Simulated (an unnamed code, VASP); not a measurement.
## Cross-check of Cu2O (Cuprite) between VASP and the unnamed code

One calculation is typed for both programs; each brings its own data sets. How far apart do they land? The cell is taken from a series of runs on this material, whose earlier steps may have relaxed, scaled, displaced or heated it; both programs get it as it stands.

Calculated with the unnamed code; plane waves, with VASP 6.6.1 beside it; LDA.

### 1. Starting point

Symmetry: Pn-3m, No. 224, cubic system. The conventional cell has a = 4.220 Å, b = 4.220 Å, c = 4.220 Å, α = 90.00°, β = 90.00°, γ = 90.00°. Nearest to O lie 4 Cu at 1.83 Å. Nearest to Cu lie 2 O at 1.83 Å. Farther neighbours and most contacts between anions are not listed.

Structure file:

```
O Cu
1.0
     4.21960    0.00000    0.00000
     0.00000    4.21960    0.00000
     0.00000    0.00000    4.21960
O Cu
2 4
Direct
  0.00000 0.00000 0.00000
  0.50000 0.50000 0.50000
  0.25000 0.25000 0.25000
  0.25000 0.75000 0.75000
  0.75000 0.75000 0.25000
  0.75000 0.25000 0.75000
```

### 2. VASP: zone-centre phonons, LDA

Second derivatives magnify differences that forces hide, and they need a tight electronic threshold.

Lines of VASP's logs that name or quote its potential files are left out.

Contents of INCAR:

```
SYSTEM = Cu2O
PREC = Accurate
ENCUT = 600
EDIFF = 1E-08
NELM = 120
ISMEAR = 0
SIGMA = 0.01
LREAL = .FALSE.
ALGO = Normal
GGA = CA
NBANDS = 34
LASPH = .TRUE.
LORBIT = 11
LWAVE = .FALSE.
LCHARG = .FALSE.
ISIF = 2
IBRION = 8
LEPSILON = .TRUE.
GGA_COMPAT = .FALSE.
EFERMI = MIDGAP
KPAR = 2
```

Contents of POSCAR:

```
Cu2O
1.0
    4.2196012924      0.0000000000      0.0000000000
    0.0000000000      4.2196012924      0.0000000000
    0.0000000000      0.0000000000      4.2196012924
O Cu
2 4
Direct
    0.0000000000      0.0000000000      0.0000000000
    0.5000000000      0.5000000000      0.5000000000
    0.2500000000      0.2500000000      0.2500000000
    0.2500000000      0.7500000000      0.7500000000
    0.7500000000      0.7500000000      0.2500000000
    0.7500000000      0.2500000000      0.7500000000
```

Contents of KPOINTS:

```
Automatic mesh
0
Gamma
8 8 8
0 0 0
```

Potentials, in the order of the species: O and Cu (LDA family, release 64).

On the command line:

```console
$ mpirun -np 2 vasp_std
```

Numbers of over 12 decimals in the logs are rounded to 6 here.

The program printed:

```text
[banner, memory and clock lines left out]
running    2 mpi-ranks, on    1 nodes
 distrk:  each k-point on    1 cores,    2 groups
 distr:  one band on    1 cores,    1 groups

 POSCAR found type information on POSCAR O Cu
 POSCAR found :  2 types and       6 ions
 LDA part: xc-table for (Slater(with rela. corr.)+CA(PZ))
 , standard interpolation
 POSCAR, INCAR and KPOINTS ok, starting setup
 FFT: planning ... GRIDC
 FFT: planning ... GRID_SOFT
 FFT: planning ... GRID
 WAVECAR not read
 entering main loop
       N       E                     dE             d eps       ncg     rms          rms(c)
DAV:   1     0.557772353337E+03    0.55777E+03   -0.27814E+04  2380   0.296E+03
DAV:   2     0.639872605188E+02   -0.49379E+03   -0.47858E+03  2382   0.507E+02
DAV:   3    -0.315976005742E+02   -0.95585E+02   -0.92028E+02  3258   0.247E+02
DAV:   4    -0.386754191975E+02   -0.70778E+01   -0.69521E+01  3648   0.738E+01
DAV:   5    -0.387666774215E+02   -0.91258E-01   -0.91081E-01  3424   0.106E+01    0.188E+01
DAV:   6    -0.360543509803E+02    0.27123E+01   -0.64837E+01  3200   0.158E+02    0.126E+01
DAV:   7    -0.325406052560E+02    0.35137E+01   -0.15827E+01  3086   0.100E+02    0.322E+00
DAV:   8    -0.326274732900E+02   -0.86868E-01   -0.19861E+00  3260   0.933E+00    0.159E+00
DAV:   9    -0.325856994678E+02    0.41774E-01   -0.10074E-01  3394   0.461E+00    0.716E-01
DAV:  10    -0.325780071476E+02    0.76923E-02   -0.48392E-02  3298   0.396E+00    0.273E-01
DAV:  11    -0.325765872649E+02    0.14199E-02   -0.75776E-03  3802   0.106E+00    0.604E-02
DAV:  12    -0.325765382997E+02    0.48965E-04   -0.81009E-04  3136   0.308E-01    0.233E-02
DAV:  13    -0.325765464055E+02   -0.81057E-05   -0.15703E-04  3120   0.192E-01    0.141E-02
DAV:  14    -0.325765430973E+02    0.33082E-05   -0.21668E-05  3112   0.105E-01    0.370E-03
DAV:  15    -0.325765429687E+02    0.12855E-06   -0.12730E-06  3640   0.153E-02    0.218E-03
DAV:  16    -0.325765429126E+02    0.56136E-07   -0.24937E-07  3042   0.406E-03    0.636E-04
DAV:  17    -0.325765429088E+02    0.38099E-08   -0.30236E-08  1778   0.176E-03
   1 F= -.32576543E+02 E0= -.32576543E+02  d E =0.000000E+00
 Linear response reoptimize wavefunctions to high precision
DAV:   1    -0.325765429095E+02   -0.72941E-09   -0.27318E-08  2708   0.130E-03
DAV:   2    -0.325765429097E+02   -0.17462E-09   -0.13224E-09  1324   0.380E-04
DAV:   3    -0.325765429098E+02   -0.10823E-09   -0.24186E-10  1298   0.165E-04
 Linear response G [H, r] |phi>, progress :
  Direction:   1
       N       E                     dE             d eps       ncg     rms
RMM:   1    -0.156296156686E+03   -0.15630E+03   -0.50111E+02  3297   0.431E+02
RMM:   2    -0.153127871239E+03    0.31683E+01   -0.22584E+01  2971   0.873E+01
RMM:   3    -0.158042100174E+03   -0.49142E+01   -0.20788E+01  3673   0.330E+01
RMM:   4    -0.158628041484E+03   -0.58594E+00   -0.16567E+00  3633   0.682E+00
RMM:   5    -0.158669096822E+03   -0.41055E-01   -0.18829E-01  3802   0.201E+00
RMM:   6    -0.158674091622E+03   -0.49948E-02   -0.24130E-02  3903   0.572E-01
RMM:   7    -0.158675100536E+03   -0.10089E-02   -0.41022E-03  3905   0.194E-01
RMM:   8    -0.158675232546E+03   -0.13201E-03   -0.69143E-04  3970   0.739E-02
RMM:   9    -0.158675264931E+03   -0.32384E-04   -0.23928E-04  3903   0.343E-02
RMM:  10    -0.158675270244E+03   -0.53128E-05   -0.14287E-04  3858   0.197E-02
RMM:  11    -0.158675277342E+03   -0.70982E-05   -0.18959E-04  3712   0.153E-02
RMM:  12    -0.158675266964E+03    0.10378E-04   -0.81233E-05  3304   0.141E-02
RMM:  13    -0.158675269996E+03   -0.30321E-05   -0.11073E-04  3144   0.136E-02
RMM:  14    -0.158675264217E+03    0.57794E-05   -0.52869E-05  3083   0.137E-02
RMM:  15    -0.158675272084E+03   -0.78678E-05   -0.13158E-04  3045   0.138E-02
 Linear response G [H, r] |phi>, progress :
  Direction:   2
       N       E                     dE             d eps       ncg     rms
RMM:   1    -0.156523817097E+03   -0.15652E+03   -0.49825E+02  3398   0.431E+02
RMM:   2    -0.155690544285E+03    0.83327E+00   -0.21405E+01  2959   0.838E+01
RMM:   3    -0.160393933676E+03   -0.47034E+01   -0.20180E+01  3707   0.326E+01
RMM:   4    -0.160995627981E+03   -0.60169E+00   -0.15313E+00  3611   0.682E+00
RMM:   5    -0.161036954942E+03   -0.41327E-01   -0.18572E-01  3821   0.215E+00
RMM:   6    -0.161041950913E+03   -0.49960E-02   -0.24827E-02  3905   0.598E-01
RMM:   7    -0.161042979592E+03   -0.10287E-02   -0.40223E-03  3918   0.198E-01
RMM:   8    -0.161043108304E+03   -0.12871E-03   -0.71122E-04  3974   0.752E-02
RMM:   9    -0.161043141493E+03   -0.33189E-04   -0.20170E-04  3912   0.327E-02
RMM:  10    -0.161043147488E+03   -0.59955E-05   -0.10071E-04  3883   0.180E-02
RMM:  11    -0.161043148727E+03   -0.12383E-05   -0.83444E-05  3739   0.121E-02
RMM:  12    -0.161043149096E+03   -0.36940E-06   -0.81080E-05  3389   0.107E-02
RMM:  13    -0.161043147410E+03    0.16858E-05   -0.63032E-05  3095   0.102E-02
[...]
RMM:  11    -0.228891297064E+01   -0.15342E-07   -0.26478E-07  2999   0.113E-03
RMM:  12    -0.228891297458E+01   -0.39371E-08   -0.22345E-07  2587   0.740E-04
RMM:  13    -0.228891297785E+01   -0.32694E-08   -0.24573E-07  2320   0.646E-04
RMM:  14    -0.228891297863E+01   -0.78487E-09   -0.24985E-07  2190   0.647E-04
[...]
RMM:  11    -0.182217576126E+01   -0.73276E-05   -0.74839E-07  8363   0.287E-03    0.432E-04
RMM:  12    -0.182217205638E+01    0.37049E-05   -0.57761E-07  7751   0.133E-03    0.975E-05
RMM:  13    -0.182217827908E+01   -0.62227E-05   -0.46028E-07  8468   0.883E-04    0.466E-05
RMM:  14    -0.182217777766E+01    0.50142E-06   -0.51961E-07  7016   0.696E-04    0.279E-05
RMM:  15    -0.182217679828E+01    0.97939E-06   -0.53265E-07  5904   0.668E-04    0.743E-06
 change of polarisation eV/A/(eV/A) component  2 :    -0.380     3.541    -0.282
 dielectric tensor                  component  2 :    -0.914     9.529    -0.678
 Linear response to external field, progress :
  Direction:   3
       N       E                     dE             d eps       ncg     rms          rms(c)
RMM:   1    -0.778837897985E+00   -0.77884E+00   -0.38266E+00  5626   0.365E+01
RMM:   2    -0.162300350504E+01   -0.84417E+00    0.16637E+00  6281   0.741E+00    0.148E+00
RMM:   3    -0.173933994787E+01   -0.11634E+00    0.44431E-01  6475   0.385E+00    0.833E-01
RMM:   4    -0.181311452122E+01   -0.73775E-01   -0.27894E-02  7299   0.236E+00    0.977E-02
RMM:   5    -0.181807064638E+01   -0.49561E-02    0.23034E-03  7234   0.102E+00    0.661E-02
RMM:   6    -0.182016051401E+01   -0.20899E-02   -0.54759E-04  6950   0.493E-01    0.351E-02
RMM:   7    -0.182171631551E+01   -0.15558E-02   -0.37953E-04  6968   0.243E-01    0.112E-02
RMM:   8    -0.182222783621E+01   -0.51152E-03   -0.34845E-04  8090   0.108E-01    0.767E-03
RMM:   9    -0.182224386120E+01   -0.16025E-04   -0.31586E-05  8124   0.277E-02    0.217E-03
RMM:  10    -0.182216930240E+01    0.74559E-04   -0.24277E-06  8190   0.925E-03    0.116E-03
RMM:  11    -0.182217596874E+01   -0.66663E-05   -0.37760E-07  8361   0.288E-03    0.447E-04
RMM:  12    -0.182217202149E+01    0.39472E-05   -0.17969E-07  7697   0.136E-03    0.970E-05
RMM:  13    -0.182217828815E+01   -0.62667E-05   -0.10454E-07  8468   0.890E-04    0.443E-05
RMM:  14    -0.182217781882E+01    0.46934E-06   -0.96576E-08  7074   0.705E-04    0.282E-05
RMM:  15    -0.182217677771E+01    0.10411E-05   -0.95324E-08  5971   0.674E-04    0.742E-06
 change of polarisation eV/A/(eV/A) component  3 :    -0.295    -0.367     3.541
 dielectric tensor                  component  3 :    -0.710    -0.883     9.529
 Linear response DOF=           2
 Linear response progress:
  Degree of freedom:   1/  2
       N       E                     dE             d eps       ncg     rms          rms(c)
RMM:   1    -0.377695209052E+00   -0.37770E+00    0.34470E-01 15084   0.511E+00
RMM:   2    -0.357402198939E+00    0.20293E-01   -0.24826E-02  8224   0.194E+00    0.144E-01
RMM:   3    -0.359557210548E+00   -0.21550E-02   -0.94164E-03 10257   0.620E-01    0.730E-02
RMM:   4    -0.360093262412E+00   -0.53605E-03   -0.10401E-03  8966   0.350E-01    0.827E-02
RMM:   5    -0.360761156417E+00   -0.66789E-03   -0.37242E-04  8959   0.202E-01    0.159E-02
RMM:   6    -0.360755822947E+00    0.53335E-05   -0.16116E-04 11398   0.646E-02    0.768E-03
RMM:   7    -0.360716108193E+00    0.39715E-04   -0.46666E-06 10421   0.158E-02    0.555E-03
RMM:   8    -0.360721398475E+00   -0.52903E-05   -0.14284E-06 11579   0.755E-03    0.934E-04
RMM:   9    -0.360717917989E+00    0.34805E-05    0.20815E-08 10743   0.239E-03    0.412E-04
RMM:  10    -0.360713815044E+00    0.41029E-05    0.17888E-07 11561   0.156E-03    0.143E-04
RMM:  11    -0.360713843771E+00   -0.28727E-07    0.25772E-07 11344   0.568E-04    0.907E-05
RMM:  12    -0.360714717761E+00   -0.87399E-06    0.31967E-07 12013   0.497E-04    0.367E-05
RMM:  13    -0.360714678841E+00    0.38920E-07    0.31993E-07 10711   0.353E-04    0.223E-05
RMM:  14    -0.360714587166E+00    0.91676E-07    0.27249E-07 12574   0.336E-04    0.459E-06
RMM:  15    -0.360714520626E+00    0.66540E-07    0.26473E-07 12483   0.320E-04    0.180E-06
RMM:  16    -0.360714534470E+00   -0.13844E-07    0.27621E-07 12564   0.310E-04    0.363E-07
RMM:  17    -0.360714534853E+00   -0.38300E-09    0.26254E-07 11153   0.310E-04    0.224E-07
RMM:  18    -0.360714535373E+00   -0.52034E-09    0.25708E-07  9135   0.309E-04    0.496E-08
 first order change of Fermi-energy   0.16227E-03
 force on displaced ion       1 direction 1 : -18.362   0.000  -0.000
 Born effective charge ion    1 direction 1 :  -1.682   0.000   0.000
 Linear response progress:
  Degree of freedom:   2/  2
       N       E                     dE             d eps       ncg     rms          rms(c)
RMM:   1    -0.249182208795E+00   -0.24918E+00   -0.32800E-01 15527   0.721E+00
RMM:   2    -0.243795639716E+00    0.53866E-02   -0.13048E-02 12838   0.140E+00    0.155E-01
RMM:   3    -0.244323701624E+00   -0.52806E-03   -0.37845E-03 15324   0.394E-01    0.990E-02
RMM:   4    -0.244573801890E+00   -0.25010E-03   -0.35465E-04 15274   0.139E-01    0.122E-02
RMM:   5    -0.244554574774E+00    0.19227E-04   -0.33597E-05 15760   0.297E-02    0.637E-03
RMM:   6    -0.244559520709E+00   -0.49459E-05   -0.34944E-06 13828   0.979E-03    0.304E-03
RMM:   7    -0.244558782209E+00    0.73850E-06    0.10970E-06 13438   0.923E-03    0.155E-03
RMM:   8    -0.244557595907E+00    0.11863E-05   -0.15303E-06 13859   0.501E-03    0.401E-04
RMM:   9    -0.244554387135E+00    0.32088E-05    0.98339E-08 16379   0.203E-03    0.214E-04
RMM:  10    -0.244553314917E+00    0.10722E-05   -0.44517E-07 15256   0.649E-04    0.127E-04
RMM:  11    -0.244553004204E+00    0.31071E-06   -0.35757E-07 14781   0.413E-04    0.523E-05
RMM:  12    -0.244552986807E+00    0.17397E-07   -0.20596E-07 15038   0.345E-04    0.337E-05
RMM:  13    -0.244552912872E+00    0.73935E-07   -0.19971E-07 17535   0.289E-04    0.749E-06
RMM:  14    -0.244552897240E+00    0.15632E-07   -0.16477E-07 16949   0.246E-04    0.629E-06
RMM:  15    -0.244552928365E+00   -0.31125E-07   -0.18074E-07 17445   0.243E-04    0.413E-06
RMM:  16    -0.244552940218E+00   -0.11853E-07   -0.18119E-07 17552   0.236E-04    0.598E-07
RMM:  17    -0.244552938393E+00    0.18250E-08   -0.17325E-07 18691   0.232E-04    0.840E-07
RMM:  18    -0.244552936471E+00    0.19219E-08   -0.17384E-07 15713   0.231E-04    0.211E-07
RMM:  19    -0.244552938903E+00   -0.24323E-08   -0.18323E-07 13033   0.231E-04    0.644E-08
 first order change of Fermi-energy   0.75090E-04
 force on displaced ion       3 direction 1 :  -9.984  -8.358  -8.358
 Born effective charge ion    3 direction 1 :   0.838   0.373   0.373
 Born effective charges drift removed
 Linear response finished
```

Hardware: 2 MPI ranks of Intel Xeon Platinum 8259CL at 2.50GHz (Skylake/Cascade Lake), shared host.

(Part 1 of 3 ends here.)

[Lines on the potential files, build, host, timing and source positions are cut from VASP's logs without a mark.]

[Logs are printed without paths, hosts, clocks, repeated set-up lines and the standing remarks that a program may print on its own settings, such as how far it seeks lower states.]

[Hosts, paths, dates, database ids (printed as entryN), source tags and the programs' standing remarks are cut or masked in the printed files.]

[VASP runs that did not converge can be left out without a line of their own.]
